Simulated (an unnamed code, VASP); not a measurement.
# SnO2 in two plane-wave programs, part 2 of 3

Aim: how closely do two programs agree when they are given the same cell, functional and k mesh?

VASP 6.6.1 and the unnamed code.

So far: Starting point; the unnamed code: dielectric response, LDA.

### Step 3. VASP: dielectric response, LDA

Level of this step: LDA; plane waves and PAW (Sn_d, O) (VASP).

The same cell, functional (in two slightly different forms) and mesh now go to VASP, with its own data sets and cutoff.

Lines of VASP's logs that name or quote its potential files are left out.

Input file INCAR:

```
SYSTEM = SnO2
PREC = Accurate
ENCUT = 520
EDIFF = 1E-08
NELM = 120
ISMEAR = 0
SIGMA = 0.02
LREAL = .FALSE.
ALGO = Normal
GGA = CA
NBANDS = 32
LASPH = .TRUE.
LWAVE = .FALSE.
LCHARG = .FALSE.
KPAR = 12
LEPSILON = .TRUE.
```

Input file POSCAR:

```
SnO2
1.0
    4.7373500000      0.0000000000      0.0000000000
    0.0000000000      4.7373500000      0.0000000000
    0.0000000000      0.0000000000      3.1864000000
Sn O
2 4
Direct
    0.0000000000      0.0000000000      0.0000000000
    0.5000000000      0.5000000000      0.5000000000
    0.3056200000      0.3056200000      0.0000000000
    0.1943800000      0.8056200000      0.5000000000
    0.6943800000      0.6943800000      0.0000000000
    0.8056200000      0.1943800000      0.5000000000
```

Input file KPOINTS:

```
Automatic mesh
0
Gamma
5 5 7
0 0 0
```

The projector-augmented-wave data sets are Sn_d and O (LDA family, release 64).

Started as:

```console
$ mpirun -np 12 vasp_std
```

Numbers of over 12 decimals in the logs are rounded to 6 here.

The log of the run:

```text
[banner, memory and clock lines left out]
running   12 mpi-ranks, on    1 nodes
 distrk:  each k-point on    1 cores,   12 groups
 distr:  one band on    1 cores,    1 groups

 POSCAR found type information on POSCAR SnO
 POSCAR found :  2 types and       6 ions
|                                                                             |
|           W    W    AA    RRRRR   N    N  II  N    N   GGGG   !!!           |
|           W    W   A  A   R    R  NN   N  II  NN   N  G    G  !!!           |
|           W    W  A    A  R    R  N N  N  II  N N  N  G       !!!           |
|           W WW W  AAAAAA  RRRRR   N  N N  II  N  N N  G  GGG   !            |
|           WW  WW  A    A  R   R   N   NN  II  N   NN  G    G                |
|           W    W  A    A  R    R  N    N  II  N    N   GGGG   !!!           |
|                                                                             |
|     For optimal performance we recommend to set                             |
|       NCORE = 2 up to number-of-cores-per-socket                            |
|     NCORE specifies how many cores store one orbital (NPAR=cpu/NCORE).      |
|     This setting can greatly improve the performance of VASP for DFT.       |
|     The default, NCORE=1 might be grossly inefficient on modern             |
|     multi-core architectures or massively parallel machines. Do your        |
|     Unfortunately you need to use the default for GW and RPA                |
|     calculations (for HF NCORE is supported but not extensively tested      |
|     yet).                                                                   |
|                                                                             |

 LDA part: xc-table for (Slater(with rela. corr.)+CA(PZ))
 , standard interpolation
 POSCAR, INCAR and KPOINTS ok, starting setup
 FFT: planning ... GRIDC
 FFT: planning ... GRID_SOFT
 FFT: planning ... GRID
 WAVECAR not read
 entering main loop
       N       E                     dE             d eps       ncg     rms          rms(c)
DAV:   1     0.627621551462E+03    0.62762E+03   -0.26285E+04  1672   0.254E+03
DAV:   2     0.463977771910E+02   -0.58122E+03   -0.55723E+03  1728   0.670E+02
DAV:   3    -0.436978510858E+02   -0.90096E+02   -0.89146E+02  1712   0.219E+02
DAV:   4    -0.482920885953E+02   -0.45942E+01   -0.45739E+01  1856   0.542E+01
DAV:   5    -0.484379117148E+02   -0.14582E+00   -0.14577E+00  1912   0.995E+00    0.158E+01
DAV:   6    -0.423389131792E+02    0.60990E+01   -0.22169E+01  2544   0.703E+01    0.614E+00
DAV:   7    -0.423731483058E+02   -0.34235E-01   -0.20730E+00  1784   0.838E+00    0.324E+00
DAV:   8    -0.422967822544E+02    0.76366E-01   -0.29152E-01  2376   0.517E+00    0.745E-01
DAV:   9    -0.422801348241E+02    0.16647E-01   -0.66689E-02  2456   0.379E+00    0.132E-01
DAV:  10    -0.422802942701E+02   -0.15945E-03   -0.46609E-03  2256   0.587E-01    0.479E-02
DAV:  11    -0.422802980003E+02   -0.37302E-05   -0.24553E-04  2440   0.213E-01    0.222E-02
DAV:  12    -0.422803002474E+02   -0.22471E-05   -0.22164E-05  2288   0.502E-02    0.141E-02
DAV:  13    -0.422802969592E+02    0.32881E-05   -0.12120E-05  2464   0.438E-02    0.149E-03
DAV:  14    -0.422802970815E+02   -0.12225E-06   -0.15401E-06  1904   0.967E-03    0.862E-04
DAV:  15    -0.422802970871E+02   -0.56634E-08   -0.57608E-08  1968   0.195E-03
   1 F= -.42280297E+02 E0= -.42280297E+02  d E =-.120170E-30
 Linear response reoptimize wavefunctions to high precision
DAV:   1    -0.422802970831E+02    0.40645E-08   -0.20056E-08  1776   0.175E-03
DAV:   2    -0.422802970833E+02   -0.22283E-09   -0.12435E-09  1216   0.245E-04
DAV:   3    -0.422802970833E+02   -0.47294E-10   -0.16923E-10  1144   0.109E-04
 Linear response G [H, r] |phi>, progress :
  Direction:   1
       N       E                     dE             d eps       ncg     rms
RMM:   1    -0.132921343243E+03   -0.13292E+03    0.13899E+03  1887   0.335E+02
RMM:   2    -0.161009659658E+03   -0.28088E+02   -0.76430E+01  2776   0.677E+01
RMM:   3    -0.164394540783E+03   -0.33849E+01   -0.17785E+00  2881   0.160E+01
RMM:   4    -0.164872955982E+03   -0.47842E+00    0.28302E-01  3020   0.407E+00
RMM:   5    -0.164959500820E+03   -0.86545E-01   -0.57045E-02  2995   0.133E+00
RMM:   6    -0.164961206620E+03   -0.17058E-02   -0.66081E-03  3058   0.495E-01
RMM:   7    -0.164962383175E+03   -0.11766E-02   -0.61903E-03  3064   0.191E-01
RMM:   8    -0.164962328694E+03    0.54481E-04   -0.33544E-03  3099   0.679E-02
RMM:   9    -0.164962299272E+03    0.29422E-04   -0.19208E-03  3152   0.270E-02
RMM:  10    -0.164962326398E+03   -0.27126E-04    0.18820E-04  3168   0.123E-02
RMM:  11    -0.164962193203E+03    0.13320E-03   -0.16327E-03  3102   0.704E-03
[...]
RMM:  10    -0.164691981335E+03   -0.92252E-04    0.37584E-03  3206   0.129E-02
RMM:  11    -0.164691707118E+03    0.27422E-03    0.70353E-03  3175   0.779E-03
RMM:  12    -0.164691807903E+03   -0.10078E-03    0.28677E-03  3074   0.579E-03
RMM:  13    -0.164691747835E+03    0.60068E-04    0.11103E-03  2874   0.514E-03
RMM:  14    -0.164691772946E+03   -0.25111E-04    0.35673E-03  2761   0.487E-03
RMM:  15    -0.164691797468E+03   -0.24522E-04    0.64024E-04  2601   0.479E-03
RMM:  16    -0.164691815023E+03   -0.17555E-04    0.32822E-03  2552   0.476E-03
 Linear response G [H, r] |phi>, progress :
  Direction:   3
[...]
RMM:   2    -0.736174776155E+00   -0.50774E+00   -0.25493E-01  2845   0.221E+00
RMM:   3    -0.739859089243E+00   -0.36843E-02   -0.99605E-03  2958   0.507E-01
RMM:   4    -0.740105439132E+00   -0.24635E-03   -0.14908E-03  3002   0.170E-01
RMM:   5    -0.740150220343E+00   -0.44781E-04   -0.23703E-04  3013   0.577E-02
RMM:   6    -0.740156451418E+00   -0.62311E-05   -0.43482E-05  3039   0.212E-02
RMM:   7    -0.740157895977E+00   -0.14446E-05   -0.79922E-06  3011   0.774E-03
RMM:   8    -0.740158206845E+00   -0.31087E-06   -0.24701E-06  2921   0.307E-03
RMM:   9    -0.740158270764E+00   -0.63920E-07   -0.35180E-07  2679   0.107E-03
RMM:  10    -0.740158275388E+00   -0.46235E-08   -0.29442E-07  2062   0.480E-04
RMM:  11    -0.740158277496E+00   -0.21078E-08    0.15628E-07  1840   0.262E-04
RMM:  12    -0.740158275327E+00    0.21683E-08   -0.82579E-08  1663   0.216E-04
 change of polarisation eV/A/(eV/A) component  2 :    -0.052     1.480    -0.106
 dielectric tensor                  component  2 :    -0.133     4.746    -0.268
 Linear response to external field (no local field effect), progress :
  Direction:   3
       N       E                     dE             d eps       ncg     rms          rms(c)
RMM:   1    -0.282736485634E+00   -0.28274E+00    0.21701E+00  1798   0.998E+00
RMM:   2    -0.747917348742E+00   -0.46518E+00   -0.22071E-01  2778   0.216E+00
RMM:   3    -0.753393794508E+00   -0.54764E-02   -0.11028E-02  2942   0.513E-01
RMM:   4    -0.753639645436E+00   -0.24585E-03   -0.14268E-03  2943   0.161E-01
RMM:   5    -0.753681561215E+00   -0.41916E-04   -0.27918E-04  3015   0.540E-02
RMM:   6    -0.753686223259E+00   -0.46620E-05   -0.34269E-05  2959   0.168E-02
RMM:   7    -0.753686961683E+00   -0.73842E-06   -0.39267E-06  2940   0.559E-03
RMM:   8    -0.753687056958E+00   -0.95275E-07   -0.10384E-06  2826   0.197E-03
RMM:   9    -0.753687082767E+00   -0.25809E-07   -0.89241E-08  2563   0.720E-04
RMM:  10    -0.753687083585E+00   -0.81778E-09   -0.82980E-08  2005   0.342E-04
 change of polarisation eV/A/(eV/A) component  3 :    -0.184    -0.106     1.507
 dielectric tensor                  component  3 :    -0.465    -0.268     4.814
 Linear response to external field, progress :
  Direction:   1
       N       E                     dE             d eps       ncg     rms          rms(c)
RMM:   1    -0.222916051948E+00   -0.22292E+00    0.21695E+00  2641   0.982E+00
RMM:   2    -0.696857244326E+00   -0.47394E+00   -0.26181E-01  4273   0.221E+00    0.136E+00
RMM:   3    -0.685827570172E+00    0.11030E-01   -0.31996E-02  4376   0.923E-01    0.768E-01
RMM:   4    -0.691315206636E+00   -0.54876E-02   -0.61880E-03  4358   0.499E-01    0.302E-01
RMM:   5    -0.702044979810E+00   -0.10730E-01   -0.27326E-03  4439   0.301E-01    0.417E-02
RMM:   6    -0.702347787408E+00   -0.30281E-03   -0.32172E-04  4463   0.978E-02    0.267E-02
RMM:   7    -0.702821146050E+00   -0.47336E-03   -0.12256E-04  4323   0.406E-02    0.343E-03
RMM:   8    -0.702785484307E+00    0.35662E-04    0.15043E-05  4360   0.118E-02    0.191E-03
RMM:   9    -0.702820448441E+00   -0.34964E-04   -0.14427E-05  4435   0.436E-03    0.327E-04
RMM:  10    -0.702816488501E+00    0.39599E-05    0.42500E-06  4628   0.147E-03    0.108E-04
RMM:  11    -0.702817570261E+00   -0.10818E-05   -0.17861E-06  4154   0.533E-04    0.300E-05
RMM:  12    -0.702817404833E+00    0.16543E-06   -0.73818E-07  3150   0.292E-04    0.198E-05
RMM:  13    -0.702817232783E+00    0.17205E-06    0.17810E-06  2796   0.216E-04    0.342E-06
 change of polarisation eV/A/(eV/A) component  1 :     1.347    -0.034    -0.093
 dielectric tensor                  component  1 :     4.409    -0.085    -0.235
 Linear response to external field, progress :
  Direction:   2
       N       E                     dE             d eps       ncg     rms          rms(c)
RMM:   1    -0.222916150779E+00   -0.22292E+00    0.21695E+00  2641   0.982E+00
RMM:   2    -0.696859121128E+00   -0.47394E+00   -0.26159E-01  4273   0.221E+00    0.136E+00
RMM:   3    -0.685823517893E+00    0.11036E-01   -0.31959E-02  4379   0.923E-01    0.768E-01
RMM:   4    -0.691314601424E+00   -0.54911E-02   -0.61724E-03  4356   0.498E-01    0.302E-01
RMM:   5    -0.702054049794E+00   -0.10739E-01   -0.27162E-03  4444   0.301E-01    0.418E-02
RMM:   6    -0.702360229373E+00   -0.30618E-03   -0.32999E-04  4463   0.979E-02    0.268E-02
RMM:   7    -0.702829965564E+00   -0.46974E-03   -0.96547E-05  4325   0.407E-02    0.343E-03
RMM:   8    -0.702798037048E+00    0.31929E-04    0.58280E-06  4357   0.118E-02    0.192E-03
RMM:   9    -0.702831610382E+00   -0.33573E-04   -0.87076E-06  4436   0.435E-03    0.331E-04
RMM:  10    -0.702828416818E+00    0.31936E-05    0.30395E-06  4637   0.146E-03    0.107E-04
RMM:  11    -0.702829117618E+00   -0.70080E-06   -0.35703E-08  4146   0.519E-04    0.295E-05
RMM:  12    -0.702829116324E+00    0.12941E-08    0.41400E-07  3136   0.283E-04    0.195E-05
RMM:  13    -0.702829234957E+00   -0.11863E-06   -0.20537E-07  2742   0.213E-04    0.310E-06
 change of polarisation eV/A/(eV/A) component  2 :    -0.034     1.347    -0.142
 dielectric tensor                  component  2 :    -0.085     4.409    -0.359
 Linear response to external field, progress :
  Direction:   3
       N       E                     dE             d eps       ncg     rms          rms(c)
RMM:   1    -0.282736485634E+00   -0.28274E+00    0.21701E+00  1798   0.998E+00
RMM:   2    -0.747924335690E+00   -0.46519E+00   -0.22078E-01  2778   0.216E+00    0.137E+00
RMM:   3    -0.737874900292E+00    0.10049E-01   -0.19357E-02  2797   0.815E-01    0.790E-01
RMM:   4    -0.753688092715E+00   -0.15813E-01   -0.13444E-02  2812   0.696E-01    0.872E-02
RMM:   5    -0.755997317245E+00   -0.23092E-02   -0.70135E-04  2866   0.174E-01    0.245E-02
RMM:   6    -0.755999563766E+00   -0.22465E-05   -0.89715E-05  2821   0.525E-02    0.402E-03
RMM:   7    -0.756063140225E+00   -0.63576E-04   -0.11325E-05  2940   0.159E-02    0.108E-03
RMM:   8    -0.756101706003E+00   -0.38566E-04   -0.24687E-06  2998   0.487E-03    0.233E-04
RMM:   9    -0.756104095246E+00   -0.23892E-05   -0.21478E-07  2978   0.160E-03    0.118E-04
RMM:  10    -0.756100896968E+00    0.31983E-05   -0.87694E-08  2844   0.608E-04    0.289E-05
RMM:  11    -0.756100685685E+00    0.21128E-06    0.35685E-08  2045   0.283E-04    0.824E-06
 change of polarisation eV/A/(eV/A) component  3 :    -0.181    -0.104     1.448
 dielectric tensor                  component  3 :    -0.458    -0.264     4.663
 Born effective charges drift removed
```

Hardware: 12 MPI ranks of Intel Xeon 6975P-C (Granite Rapids), shared host.

OUTCAR, selected parts (step 3):

```text
ion  position               nearest neighbor table
   1  0.000  0.000  0.000-   3 2.05   5 2.05   4 2.06   6 2.06   4 2.06   6 2.06   2 3.71   2 3.71
                             2 3.71   2 3.71   2 3.71   2 3.71   2 3.71   2 3.71
   2  0.500  0.500  0.500-   4 2.05   6 2.05   5 2.06   3 2.06   3 2.06   5 2.06   1 3.71   1 3.71
                             1 3.71   1 3.71   1 3.71   1 3.71   1 3.71   1 3.71
   3  0.306  0.306  0.000-   1 2.05   2 2.06   2 2.06
   4  0.194  0.806  0.500-   2 2.05   1 2.06   1 2.06
   5  0.694  0.694  0.000-   1 2.05   2 2.06   2 2.06
   6  0.806  0.194  0.500-   2 2.05   1 2.06   1 2.06

  LATTYP: Found a simple tetragonal cell.
 ALAT       =     4.7373500000
 C/A-ratio  =     0.6726123255

 Subroutine GETGRP returns: Found 16 space group operations
 (whereof  8 operations were pure point group operations)

The static configuration has the point symmetry D_2h.
 The point group associated with its full space group is D_4h.

 Found     24 irreducible k-points:

   k-points           NKPTS =     24   k-points in BZ     NKDIM =     24   number of bands    NBANDS=     32

   dimension x,y,z NGX =    36 NGY =   36 NGZ =   24
   dimension x,y,z NGXF=    72 NGYF=   72 NGZF=   48

   ENCUT  =  520.0 eV  38.22 Ry    6.18 a.u.   8.81  8.81  5.92*2*pi/ulx,y,z

   NELECT =      52.0000    total number of electrons

 k-points in reciprocal lattice and weights: Automatic mesh
   0.00000000  0.00000000  0.00000000       0.006
   0.20000000  0.00000000  0.00000000       0.023
   0.40000000  0.00000000  0.00000000       0.023
   0.20000000  0.20000000  0.00000000       0.023
   0.40000000  0.20000000  0.00000000       0.046
   0.40000000  0.40000000  0.00000000       0.023
   0.00000000  0.00000000  0.14285714       0.011
   0.20000000  0.00000000  0.14285714       0.046
   0.40000000  0.00000000  0.14285714       0.046
[...]
0.40000000  0.20000000  0.42857143       0.091
   0.40000000  0.40000000  0.42857143       0.046

 average (electrostatic) potential at core
       1 -99.2015       2 -99.2015       3 -68.9923       4 -68.9923       5 -68.9923
       6 -68.9923

  Total       -0.1286047     -0.1286047      0.3256770     -0.0000000      0.0000000      0.0000000
  in kB       -2.8813500     -2.8813500      7.2966991     -0.0000000      0.0000000      0.0000000
  external PRESSURE =       0.5113330 kB  Pullay stress =       0.0000000 kB

  energy-cutoff  :      520.00
  volume of cell :       71.51
      direct lattice vectors                 reciprocal lattice vectors
     4.737350000  0.000000000  0.000000000     0.211088478  0.000000000  0.000000000
     0.000000000  4.737350000  0.000000000     0.000000000  0.211088478  0.000000000
     0.000000000  0.000000000  3.186400000     0.000000000  0.000000000  0.313833794

 POSITION                                       TOTAL-FORCE (eV/Angst)
 -----------------------------------------------------------------------------------
      0.00000      0.00000      0.00000        -0.000000     -0.000000      0.000000
      2.36868      2.36868      1.59320        -0.000000     -0.000000      0.000000
      1.44783      1.44783      0.00000         0.034169      0.034169     -0.000000
      0.92085      3.81650      1.59320        -0.034169      0.034169      0.000000
      3.28952      3.28952      0.00000        -0.034169     -0.034169      0.000000
      3.81650      0.92085      1.59320         0.034169     -0.034169      0.000000
 -----------------------------------------------------------------------------------
    total drift:                                0.000000      0.000000      0.000000

 MACROSCOPIC STATIC DIELECTRIC TENSOR (including local field effects in DFT)
 ------------------------------------------------------
           4.409327     0.000000     0.000000
           0.000000     4.409327     0.000000
           0.000000     0.000000     4.663234
 ------------------------------------------------------

 PIEZOELECTRIC TENSOR (including local field effects)  for field in x, y, z        (C/m^2)
          XX          YY          ZZ          XY          YZ          ZX
  --------------------------------------------------------------------------------
  x     0.00000     0.00000     0.00000     0.00000     0.00000     0.00000
  y     0.00000     0.00000     0.00000     0.00000     0.00000     0.00000
  z     0.00000     0.00000     0.00000     0.00000     0.00000     0.00000

 BORN EFFECTIVE CHARGES (including local field effects) (in |e|, cummulative output)
 ---------------------------------------------------------------------------------
 ion    1
    1     4.07652     0.44062     0.00000
    2     0.44062     4.07652     0.00000
    3     0.00000     0.00000     4.45082
 ion    2
    1     4.07652    -0.44062     0.00000
    2    -0.44062     4.07652     0.00000
    3     0.00000     0.00000     4.45082
 ion    3
    1    -2.03826    -0.69992     0.00000
    2    -0.69992    -2.03826     0.00000
    3     0.00000     0.00000    -2.22541
 ion    4
    1    -2.03826     0.69992     0.00000
    2     0.69992    -2.03826     0.00000
    3     0.00000     0.00000    -2.22541
 ion    5
    1    -2.03826    -0.69992     0.00000
    2    -0.69992    -2.03826     0.00000
    3     0.00000     0.00000    -2.22541
 ion    6
    1    -2.03826     0.69992     0.00000
    2     0.69992    -2.03826     0.00000
    3     0.00000     0.00000    -2.22541
```

The dielectric response converges more slowly with the mesh than energies do, so tensor and charges may still move on a finer one.

### Step 4. Differences

Known differences besides the PAW data sets themselves: the two LDA forms differ slightly; VASP's response is taken on the typed mesh, the unnamed code refines its own for the field response alone; the cutoff is 420 eV in the unnamed code and 520 eV in VASP; the unnamed code makes its cores anew for this functional, VASP keeps those of its LDA data sets. Total energies have different zeros and are not compared.

The two programs side by side:

```
                                     quantity  unnamed  VASP  difference
                                        ε∞ xx    4.46   4.41     +1.14 %
                                        ε∞ yy    4.46   4.41     +1.14 %
                                        ε∞ zz    4.78   4.66     +2.59 %
Born charge of Sn1 (mean of the diagonal) (e)    4.26   4.20       +0.06
 Born charge of O3 (mean of the diagonal) (e)   -2.13  -2.10       -0.03
```

(Continued in part 3 of 3.)

[Lines on the potential files, build, host, timing and source positions are cut from VASP's logs without a mark.]

[Logs are printed without paths, hosts, clocks, repeated set-up lines and the standing remarks that a program may print on its own settings, such as how far it seeks lower states.]

[Hosts, paths, dates, database ids (printed as entryN), source tags and the programs' standing remarks are cut or masked in the printed files.]
